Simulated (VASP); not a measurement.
# CsCa7F16 (a cell with a defect) (Fluorite) in VASP: a series of runs, part 2 of 2

VASP 6.6.1. The steps go on from the part before.

## 3. Electric field gradients, PBE

Input file INCAR:

```
PREC = Accurate ; ENCUT = 520
EDIFF = 1E-8 ; ISMEAR = -1
SIGMA = 0.01 ; LREAL = Auto
LASPH = True ; NELM = 100
ALGO = Fast ; ISIF = 2
LWAVE = False ; LCHARG = False
GGA = PE ; LEFG = True
NBANDS = 111
```

Input file KPOINTS:

```
regular mesh
0
Gamma
  3 3 3
```

Input file POSCAR:

```
Ca8HF15
1.0
    0.0000000000      5.4620000000      5.4620000000
    5.4620000000      0.0000000000      5.4620000000
    5.4620000000      5.4620000000      0.0000000000
Ca H F
8 1 15
Direct
    0.0000000000      0.0000000000      0.0000000000
    0.0000000000      0.0000000000      0.5000000000
    0.0000000000      0.5000000000      0.0000000000
    0.0000000000      0.5000000000      0.5000000000
    0.5000000000      0.0000000000      0.0000000000
    0.5000000000      0.0000000000      0.5000000000
    0.5000000000      0.5000000000      0.0000000000
    0.5000000000      0.5000000000      0.5000000000
    0.1250000000      0.1250000000      0.1250000000
    0.1250000000      0.1250000000      0.6250000000
    0.1250000000      0.6250000000      0.1250000000
    0.1250000000      0.6250000000      0.6250000000
    0.6250000000      0.1250000000      0.1250000000
    0.6250000000      0.1250000000      0.6250000000
    0.6250000000      0.6250000000      0.1250000000
    0.6250000000      0.6250000000      0.6250000000
    0.3750000000      0.3750000000      0.3750000000
    0.3750000000      0.3750000000      0.8750000000
    0.3750000000      0.8750000000      0.3750000000
    0.3750000000      0.8750000000      0.8750000000
    0.8750000000      0.3750000000      0.3750000000
    0.8750000000      0.3750000000      0.8750000000
    0.8750000000      0.8750000000      0.3750000000
    0.8750000000      0.8750000000      0.8750000000
```

Potentials or basis: VASP PAW PBE potentials, release 64 (Ca_sv, H, F).

Started as:

```sh
cat potpaw_PBE.64/Ca_sv/POTCAR potpaw_PBE.64/H/POTCAR potpaw_PBE.64/F/POTCAR > POTCAR
mpirun -np 1 vasp_std > vasp.out
```

OUTCAR:

```text
PREC = Accurate
   ENCUT = 520
   EDIFF = 1E-8
   ISMEAR = -1
   LREAL = Auto
   LASPH = True
   NELM = 100
   ISIF = 2
   GGA = PE

 ion  position               nearest neighbor table
   1  0.000  0.000  0.000-  10 2.37  11 2.37  13 2.37  20 2.37  22 2.37  23 2.37  24 2.37
   2  0.000  0.000  0.500-  10 2.37  12 2.37  14 2.37  19 2.37  21 2.37  23 2.37  24 2.37
   3  0.000  0.500  0.000-  11 2.37  12 2.37  15 2.37  18 2.37  21 2.37  22 2.37  24 2.37
   4  0.000  0.500  0.500-  10 2.37  11 2.37  12 2.37  16 2.37  17 2.37  21 2.37  22 2.37  23 2.37

   5  0.500  0.000  0.000-  13 2.37  14 2.37  15 2.37  18 2.37  19 2.37  20 2.37  24 2.37
   6  0.500  0.000  0.500-  10 2.37  13 2.37  14 2.37  16 2.37  17 2.37  19 2.37  20 2.37  23 2.37

   7  0.500  0.500  0.000-  11 2.37  13 2.37  15 2.37  16 2.37  17 2.37  18 2.37  20 2.37  22 2.37

   8  0.500  0.500  0.500-  12 2.37  14 2.37  15 2.37  16 2.37  17 2.37  18 2.37  19 2.37  21 2.37

   9  0.125  0.125  0.125-
[... 751 lines left out ...]
 (convention: |V_zz| > |V_xx| > |V_yy|)
----------------------------------------------------------------------
 ion       V_xx      V_yy      V_zz     asymmetry (V_yy - V_xx)/ V_zz
----------------------------------------------------------------------
   1      -1.905    -1.905     3.809       0.000
   2      -1.906    -1.905     3.810       0.000
   3      -1.906    -1.905     3.810       0.000
   4      -0.029    -0.028     0.057       0.014
   5      -1.906    -1.905     3.810       0.000
   6      -0.029    -0.028     0.057       0.014
[... 16 lines left out ...]
  23      -2.148    -0.723     2.871       0.496
  24       0.002     0.002    -0.004       0.000
----------------------------------------------------------------------

           NMR quadrupolar parameters

 Cq : quadrupolar parameter    Cq=e*Q*V_zz/h
 eta: asymmetry parameters     (V_yy - V_xx)/ V_zz
 Q  : nuclear electric quadrupole moment in mb (millibarn)
----------------------------------------------------------------------
 ion       Cq(MHz)       eta       Q (mb)
----------------------------------------------------------------------
   1       0.009       0.000       1.000
   2       0.009       0.000       1.000
   3       0.009       0.000       1.000
   4       0.000       0.014       1.000
   5       0.009       0.000       1.000
   6       0.000       0.014       1.000
[... 16 lines left out ...]
  23       0.007       0.496       1.000
  24      -0.000       0.000       1.000
----------------------------------------------------------------------
```

stdout:

```text
POSCAR found type information on POSCAR CaH F
 POSCAR found :  3 types and      24 ions
 scaLAPACK will be used
 LDA part: xc-table for (Slater+PW92), standard interpolation
[... 35 lines left out ...]
 num prob  num prob  num prob  num prob  num prob  num prob  num prob  num prob  num prob  num prob  num prob  num prob  num prob  num prob  num prob  num prob  num prob  num prob  num prob  num prob  num prob  num prob  num prob  num prob  num prob  num prob  num prob  num prob WARNING in EDDRMM: call to ZHEGV failed, returncode =   6  3     86
 num prob  num prob WARNING in EDDRMM: call to ZHEGV failed, returncode =   8  4     87
 num prob  num prob  num prob  num prob  num prob  num prob  num prob  num prob  num prob  num prob  num prob  num prob  num prob  num prob  num prob  num prob  num prob  num prob  num prob  num prob  num prob  num prob  num prob  num prob  num prob WARNING in EDDRMM: call to ZHEGV failed, returncode =   8  4     85
 num prob  num prob  num prob  num prob  num prob
```

Wall time 28 min (1 thread of Intel Xeon Platinum 8488C (Sapphire Rapids), shared host); peak memory 0.55 GiB.

What came out:

* Free energy: -135.1256 eV
* Pressure: 2.3 GPa
* Largest force: 0.076 eV/Å
* Band gap on the k mesh: 5.56 eV, indirect (least direct gap 5.66 eV)

Forces on the atoms (eV/Å):
```
Ca   0.029  0.029  0.029
Ca  -0.029 -0.029  0.029
Ca  -0.029  0.029 -0.029
Ca  -0.016  0.016  0.016
Ca   0.029 -0.029 -0.029
Ca   0.016 -0.016  0.016
Ca   0.016  0.016 -0.016
Ca  -0.016 -0.016 -0.016
H    0.000  0.000  0.000
F    0.000  0.000  0.000
F    0.000  0.000  0.000
F    0.000  0.000  0.000
F    0.000  0.000  0.000
F    0.000  0.000  0.000
F    0.000  0.000  0.000
F    0.000  0.000  0.000
F    0.000  0.000  0.000
F    0.000  0.000 -0.076
F    0.000 -0.076  0.000
F    0.076  0.000  0.000
F   -0.076  0.000  0.000
F    0.000  0.076  0.000
F    0.000  0.000  0.076
F    0.000  0.000  0.000
```

Electric field gradients, principal values (V/Å²):
```csv
atom,Vxx,Vyy,Vzz
1 Ca,-1.905,-1.905,3.809
2 Ca,-1.905,-1.906,3.810
3 Ca,-1.905,-1.906,3.810
4 Ca,-0.028,-0.029,0.057
5 Ca,-1.905,-1.906,3.810
6 Ca,-0.028,-0.029,0.057
7 Ca,-0.028,-0.029,0.057
8 Ca,-0.028,-0.028,0.056
9 H,0.000,0.000,0.000
10 F,0.103,0.240,-0.343
11 F,0.103,0.240,-0.343
12 F,0.102,0.235,-0.337
13 F,0.103,0.240,-0.343
14 F,0.102,0.235,-0.337
15 F,0.102,0.235,-0.337
16 F,0.002,0.002,-0.004
17 F,0.002,0.002,-0.004
18 F,-0.727,-2.144,2.871
19 F,-0.727,-2.144,2.871
20 F,-0.723,-2.148,2.871
21 F,-0.727,-2.144,2.871
22 F,-0.723,-2.148,2.871
23 F,-0.723,-2.148,2.871
24 F,0.002,0.002,-0.004
```

## 4. Electric field gradients, PBE

Input file INCAR:

```
ALGO = Fast
EDIFF = 1E-8
ENCUT = 520
GGA = PE
ISIF = 2
ISMEAR = -1
LASPH = T
LCHARG = F
LEFG = T
LREAL = Auto
LWAVE = F
NBANDS = 114
NELM = 60
PREC = Accurate
SIGMA = 0.01
```

Input file KPOINTS:

```
k-points
0
Gamma
  3 3 3
```

Changes to POSCAR since step 3:

```diff
@@ -1,2 +1,2 @@
-Ca8HF15
+SrCa7F16
 1.0
@@ -5,4 +5,4 @@
     5.4620000000      5.4620000000      0.0000000000
-Ca H F
-8 1 15
+Sr Ca F
+1 7 16
 Direct
```

Potentials or basis: VASP PAW PBE potentials, release 64 (Sr_sv, Ca_sv, F).

Started as:

```sh
cat potpaw_PBE.64/Sr_sv/POTCAR potpaw_PBE.64/Ca_sv/POTCAR potpaw_PBE.64/F/POTCAR > POTCAR
mpirun -np 1 vasp_std > vasp.out
```

OUTCAR:

```text
EDIFF = 1E-8
   ENCUT = 520
   GGA = PE
   ISIF = 2
   ISMEAR = -1
   LASPH = T
   LREAL = Auto
   NELM = 60
   PREC = Accurate

 ion  position               nearest neighbor table
   1  0.000  0.000  0.000-   9 2.37  10 2.37  11 2.37  13 2.37  20 2.37  22 2.37  23 2.37  24 2.37
                             5 3.86   2 3.86   3 3.86   2 3.86   4 3.86   6 3.86   3 3.86   4 3.86
   2  0.000  0.000  0.500-   9 2.37  10 2.37  12 2.37  14 2.37  19 2.37  21 2.37  23 2.37  24 2.37
                             1 3.86   1 3.86
   3  0.000  0.500  0.000-   9 2.37  11 2.37  12 2.37  15 2.37  18 2.37  21 2.37  22 2.37  24 2.37
                             1 3.86   1 3.86
   4  0.000  0.500  0.500-  10 2.37  11 2.37  12 2.37  16 2.37  17 2.37  21 2.37  22 2.37  23 2.37
                             1 3.86   1 3.86
   5  0.500  0.000  0.000-   9 2.37  13 2.37  14 2.37  15 2.37  18 2.37  19 2.37  20 2.37  24 2.37
                             1 3.86   1 3.86
   6  0.500  0.000  0.500-  10 2.37  13 2.37  14 2.37  16 2.37  17 2.37  19 2.37  20 2.37  23 2.37
                             1 3.86   1 3.86
   7  0.500  0.500  0.000-  11 2.37  13 2.37  15 2.37  16 2.37  17 2.37  18 2.37  20 2.37  22 2.37
                             1 3.86   1 3.86
   8  0.500  0.500  0.500-  12 2.37  14 2.37  15 2.37  16 2.37  17 2.37  18 2.37  19 2.37  21 2.37

   9  0.125  0.125  0.125-   1 2.37   2 2.37   3 2.37   5 2.37
  10  0.125  0.125  0.625-   1 2.37   2 2.37   4 2.37   6 2.37
  11  0.125  0.625  0.125-   1 2.37   3 2.37   4 2.37   7 2.37
  12  0.125  0.625  0.625-   2 2.37   3 2.37   4 2.37   8 2.37
  13  0.625  0.125  0.125-   1 2.37   5 2.37   6 2.37   7 2.37
  14  0.625  0.125  0.625-   2 2.37   5 2.37   6 2.37   8 2.37
[... 8 lines left out ...]
  23  0.875  0.875  0.375-   1 2.37   2 2.37   4 2.37   6 2.37
  24  0.875  0.875  0.875-   1 2.37   2 2.37   3 2.37   5 2.37

  LATTYP: Found a face centered cubic cell.
 ALAT       =    10.9240000000

  Lattice vectors:

 A1 = (   0.0000000000,   5.4620000000,   5.4620000000)
 A2 = (   5.4620000000,   0.0000000000,   5.4620000000)
 A3 = (   5.4620000000,   5.4620000000,   0.0000000000)

Analysis of symmetry for initial positions (statically):
=====================================================================
 Subroutine PRICEL returns:
 Original cell was already a primitive cell.

 Routine SETGRP: Setting up the symmetry group for a
 face centered cubic supercell.

 Subroutine GETGRP returns: Found 48 space group operations
 (whereof 48 operations were pure point group operations)
 out of a pool of 48 trial point group operations.

The static configuration has the point symmetry O_h .

Analysis of symmetry for dynamics (positions and initial velocities):
=====================================================================
 Subroutine PRICEL returns:
 Original cell was already a primitive cell.

 Routine SETGRP: Setting up the symmetry group for a
 face centered cubic supercell.

 Subroutine GETGRP returns: Found 48 space group operations
 (whereof 48 operations were pure point group operations)
 out of a pool of 48 trial point group operations.

The dynamic configuration has the point symmetry O_h .

 Subroutine INISYM returns: Found 48 space group operations
 (whereof 48 operations are pure point group operations),
 and found     1 'primitive' translations

[... 157 lines left out ...]

 Free energy of the ion-electron system (eV)
  ---------------------------------------------------
  ext. energy  EPLUGINS =         0.00000000
  ---------------------------------------------------
  free energy    TOTEN  =      -137.81399935 eV

  energy without entropy =     -137.81399935  energy(sigma->0) =     -137.81399935

 E-fermi :  -0.6483     XC(G=0):  -9.6825

 val. band max:       -0.9652766858   @ k =   0.0000   0.0000   0.0000
 cond. band min:       6.3831081501   @ k =   0.0000   0.0000   0.0000
 fundamental gap:      7.3483848358
 Fermi energy:        -0.6482566324

 k-point     1 :       0.0000    0.0000    0.0000
  band No.  band energies     occupation
      1     -36.9864      2.00000
      2     -36.9575      2.00000
      3     -36.9575      2.00000
      4     -36.9575      2.00000
      5     -36.9514      2.00000
      6     -36.9464      2.00000
[... 433 lines left out ...]
    107       8.6068      0.00000
    108       8.6249      0.00000
 [bands above 108 left out]

------------------------ aborting loop because EDIFF is reached ----------------------------------------

  FORCE on cell =-STRESS in cart. coord.  units (eV):
  Direction    XX          YY          ZZ          XY          YZ          ZX
  --------------------------------------------------------------------------------------
  -------------------------------------------------------------------------------------
  Total       10.2804209     10.2804209     10.2804209     -0.0000000      0.0000000     -0.0000000
  in kB       50.5401346     50.5401346     50.5401346     -0.0000000      0.0000000     -0.0000000
  external PRESSURE =      50.5401346 kB  Pullay stress =       0.0000000 kB

 VOLUME and BASIS-vectors are now :
 -----------------------------------------------------------------------------
  energy-cutoff  :      520.00
  volume of cell :      325.90
      direct lattice vectors                 reciprocal lattice vectors
     0.000000000  5.462000000  5.462000000    -0.091541560  0.091541560  0.091541560
     5.462000000  0.000000000  5.462000000     0.091541560 -0.091541560  0.091541560
     5.462000000  5.462000000  0.000000000     0.091541560  0.091541560 -0.091541560

 POSITION                                       TOTAL-FORCE (eV/Angst)
 -----------------------------------------------------------------------------------
      0.00000      0.00000      0.00000        -0.000000      0.000000      0.000000
      2.73100      2.73100      0.00000        -0.000000      0.000000      0.000000
      2.73100      0.00000      2.73100        -0.000000      0.000000      0.000000
      5.46200      2.73100      2.73100        -0.000000     -0.000000      0.000000
      0.00000      2.73100      2.73100        -0.000000      0.000000      0.000000
      2.73100      5.46200      2.73100        -0.000000      0.000000      0.000000
[... 16 lines left out ...]
      6.82750      6.82750      9.55850         0.442446      0.442446     -0.442446
      9.55850      9.55850      9.55850        -0.442446     -0.442446     -0.442446
 -----------------------------------------------------------------------------------
    total drift:                                0.000000      0.000000      0.000000

  FREE ENERGIE OF THE ION-ELECTRON SYSTEM (eV)
  ---------------------------------------------------
  free  energy   TOTEN  =      -137.8139993497 eV

  energy  without entropy=     -137.8139993497  energy(sigma->0) =     -137.81399935

 Electric field gradients (V/A^2)
---------------------------------------------------------------------
 ion       V_xx      V_yy      V_zz      V_xy      V_xz      V_yz
---------------------------------------------------------------------
   1      -0.000    -0.000    -0.000     0.000     0.000     0.000
   2       0.296     0.296    -0.591     0.135    -0.000    -0.000
   3       0.296    -0.591     0.296    -0.000     0.135    -0.000
   4      -0.592     0.296     0.296    -0.000    -0.000    -0.136
   5      -0.591     0.296     0.296    -0.000    -0.000     0.135
   6       0.296    -0.592     0.296    -0.000    -0.136    -0.000
[... 16 lines left out ...]
  23      -0.000    -0.000     0.000    -6.043     6.039     6.039
  24      -0.000    -0.000    -0.000    -6.043    -6.043    -6.043
---------------------------------------------------------------------

 Electric field gradients after diagonalization (V/A^2)
 (convention: |V_zz| > |V_xx| > |V_yy|)
----------------------------------------------------------------------
 ion       V_xx      V_yy      V_zz     asymmetry (V_yy - V_xx)/ V_zz
----------------------------------------------------------------------
   1      -0.000    -0.000     0.001       0.000
   2       0.431     0.161    -0.591       0.456
   3       0.431     0.161    -0.591       0.456
   4       0.431     0.160    -0.592       0.459
   5       0.431     0.161    -0.591       0.456
   6       0.431     0.160    -0.592       0.459
[... 16 lines left out ...]
  23       6.043     6.038   -12.080       0.000
  24       6.043     6.043   -12.085       0.000
----------------------------------------------------------------------

           NMR quadrupolar parameters

 Cq : quadrupolar parameter    Cq=e*Q*V_zz/h
 eta: asymmetry parameters     (V_yy - V_xx)/ V_zz
 Q  : nuclear electric quadrupole moment in mb (millibarn)
----------------------------------------------------------------------
 ion       Cq(MHz)       eta       Q (mb)
----------------------------------------------------------------------
   1       0.000       0.000       1.000
   2      -0.001       0.456       1.000
   3      -0.001       0.456       1.000
   4      -0.001       0.459       1.000
   5      -0.001       0.456       1.000
   6      -0.001       0.459       1.000
[... 16 lines left out ...]
  23      -0.029       0.000       1.000
  24      -0.029       0.000       1.000
----------------------------------------------------------------------
```

Run time: 11 min. Hardware: 1 thread of AMD EPYC 9R45 (Zen 5), shared host; peak memory 0.51 GiB.

Results:

```
Free energy            : -137.8140 eV
Pressure               : 5.1 GPa
Largest force          : 0.766 eV/Å
Band gap on the k mesh : 7.35 eV, direct
```

Forces in eV/Å, atoms in the order of the input:
```
Sr   0.000  0.000  0.000
Ca   0.000  0.000  0.000
Ca   0.000  0.000  0.000
Ca   0.000  0.000  0.000
Ca   0.000  0.000  0.000
Ca   0.000  0.000  0.000
Ca   0.000  0.000  0.000
Ca   0.000  0.000  0.000
F    0.442  0.442  0.442
F   -0.442 -0.442  0.442
F   -0.442  0.442 -0.442
F   -0.008  0.008  0.008
F    0.442 -0.442 -0.442
F    0.008 -0.008  0.008
F    0.008  0.008 -0.008
F   -0.008 -0.008 -0.008
F    0.008  0.008  0.008
F   -0.008 -0.008  0.008
F   -0.008  0.008 -0.008
F   -0.442  0.442  0.442
F    0.008 -0.008 -0.008
F    0.442 -0.442  0.442
F    0.442  0.442 -0.442
F   -0.442 -0.442 -0.442
```

Electric field gradients, principal values (V/Å²):
| atom | Vxx | Vyy | Vzz |
| --- | --- | --- | --- |
| 1 Sr | 0.000 | 0.000 | 0.001 |
| 2 Ca | 0.161 | 0.431 | -0.591 |
| 3 Ca | 0.161 | 0.431 | -0.591 |
| 4 Ca | 0.160 | 0.431 | -0.592 |
| 5 Ca | 0.161 | 0.431 | -0.591 |
| 6 Ca | 0.160 | 0.431 | -0.592 |
| 7 Ca | 0.160 | 0.431 | -0.592 |
| 8 Ca | 0.000 | 0.000 | -0.001 |
| 9 F | 6.043 | 6.043 | -12.085 |
| 10 F | 6.038 | 6.043 | -12.080 |
| 11 F | 6.038 | 6.043 | -12.080 |
| 12 F | 0.186 | 0.190 | -0.376 |
| 13 F | 6.038 | 6.043 | -12.080 |
| 14 F | 0.186 | 0.190 | -0.376 |
| 15 F | 0.186 | 0.190 | -0.376 |
| 16 F | 0.190 | 0.190 | -0.380 |
| 17 F | 0.190 | 0.190 | -0.380 |
| 18 F | 0.186 | 0.190 | -0.376 |
| 19 F | 0.186 | 0.190 | -0.376 |
| 20 F | 6.038 | 6.043 | -12.080 |
| 21 F | 0.186 | 0.190 | -0.376 |
| 22 F | 6.038 | 6.043 | -12.080 |
| 23 F | 6.038 | 6.043 | -12.080 |
| 24 F | 6.043 | 6.043 | -12.085 |
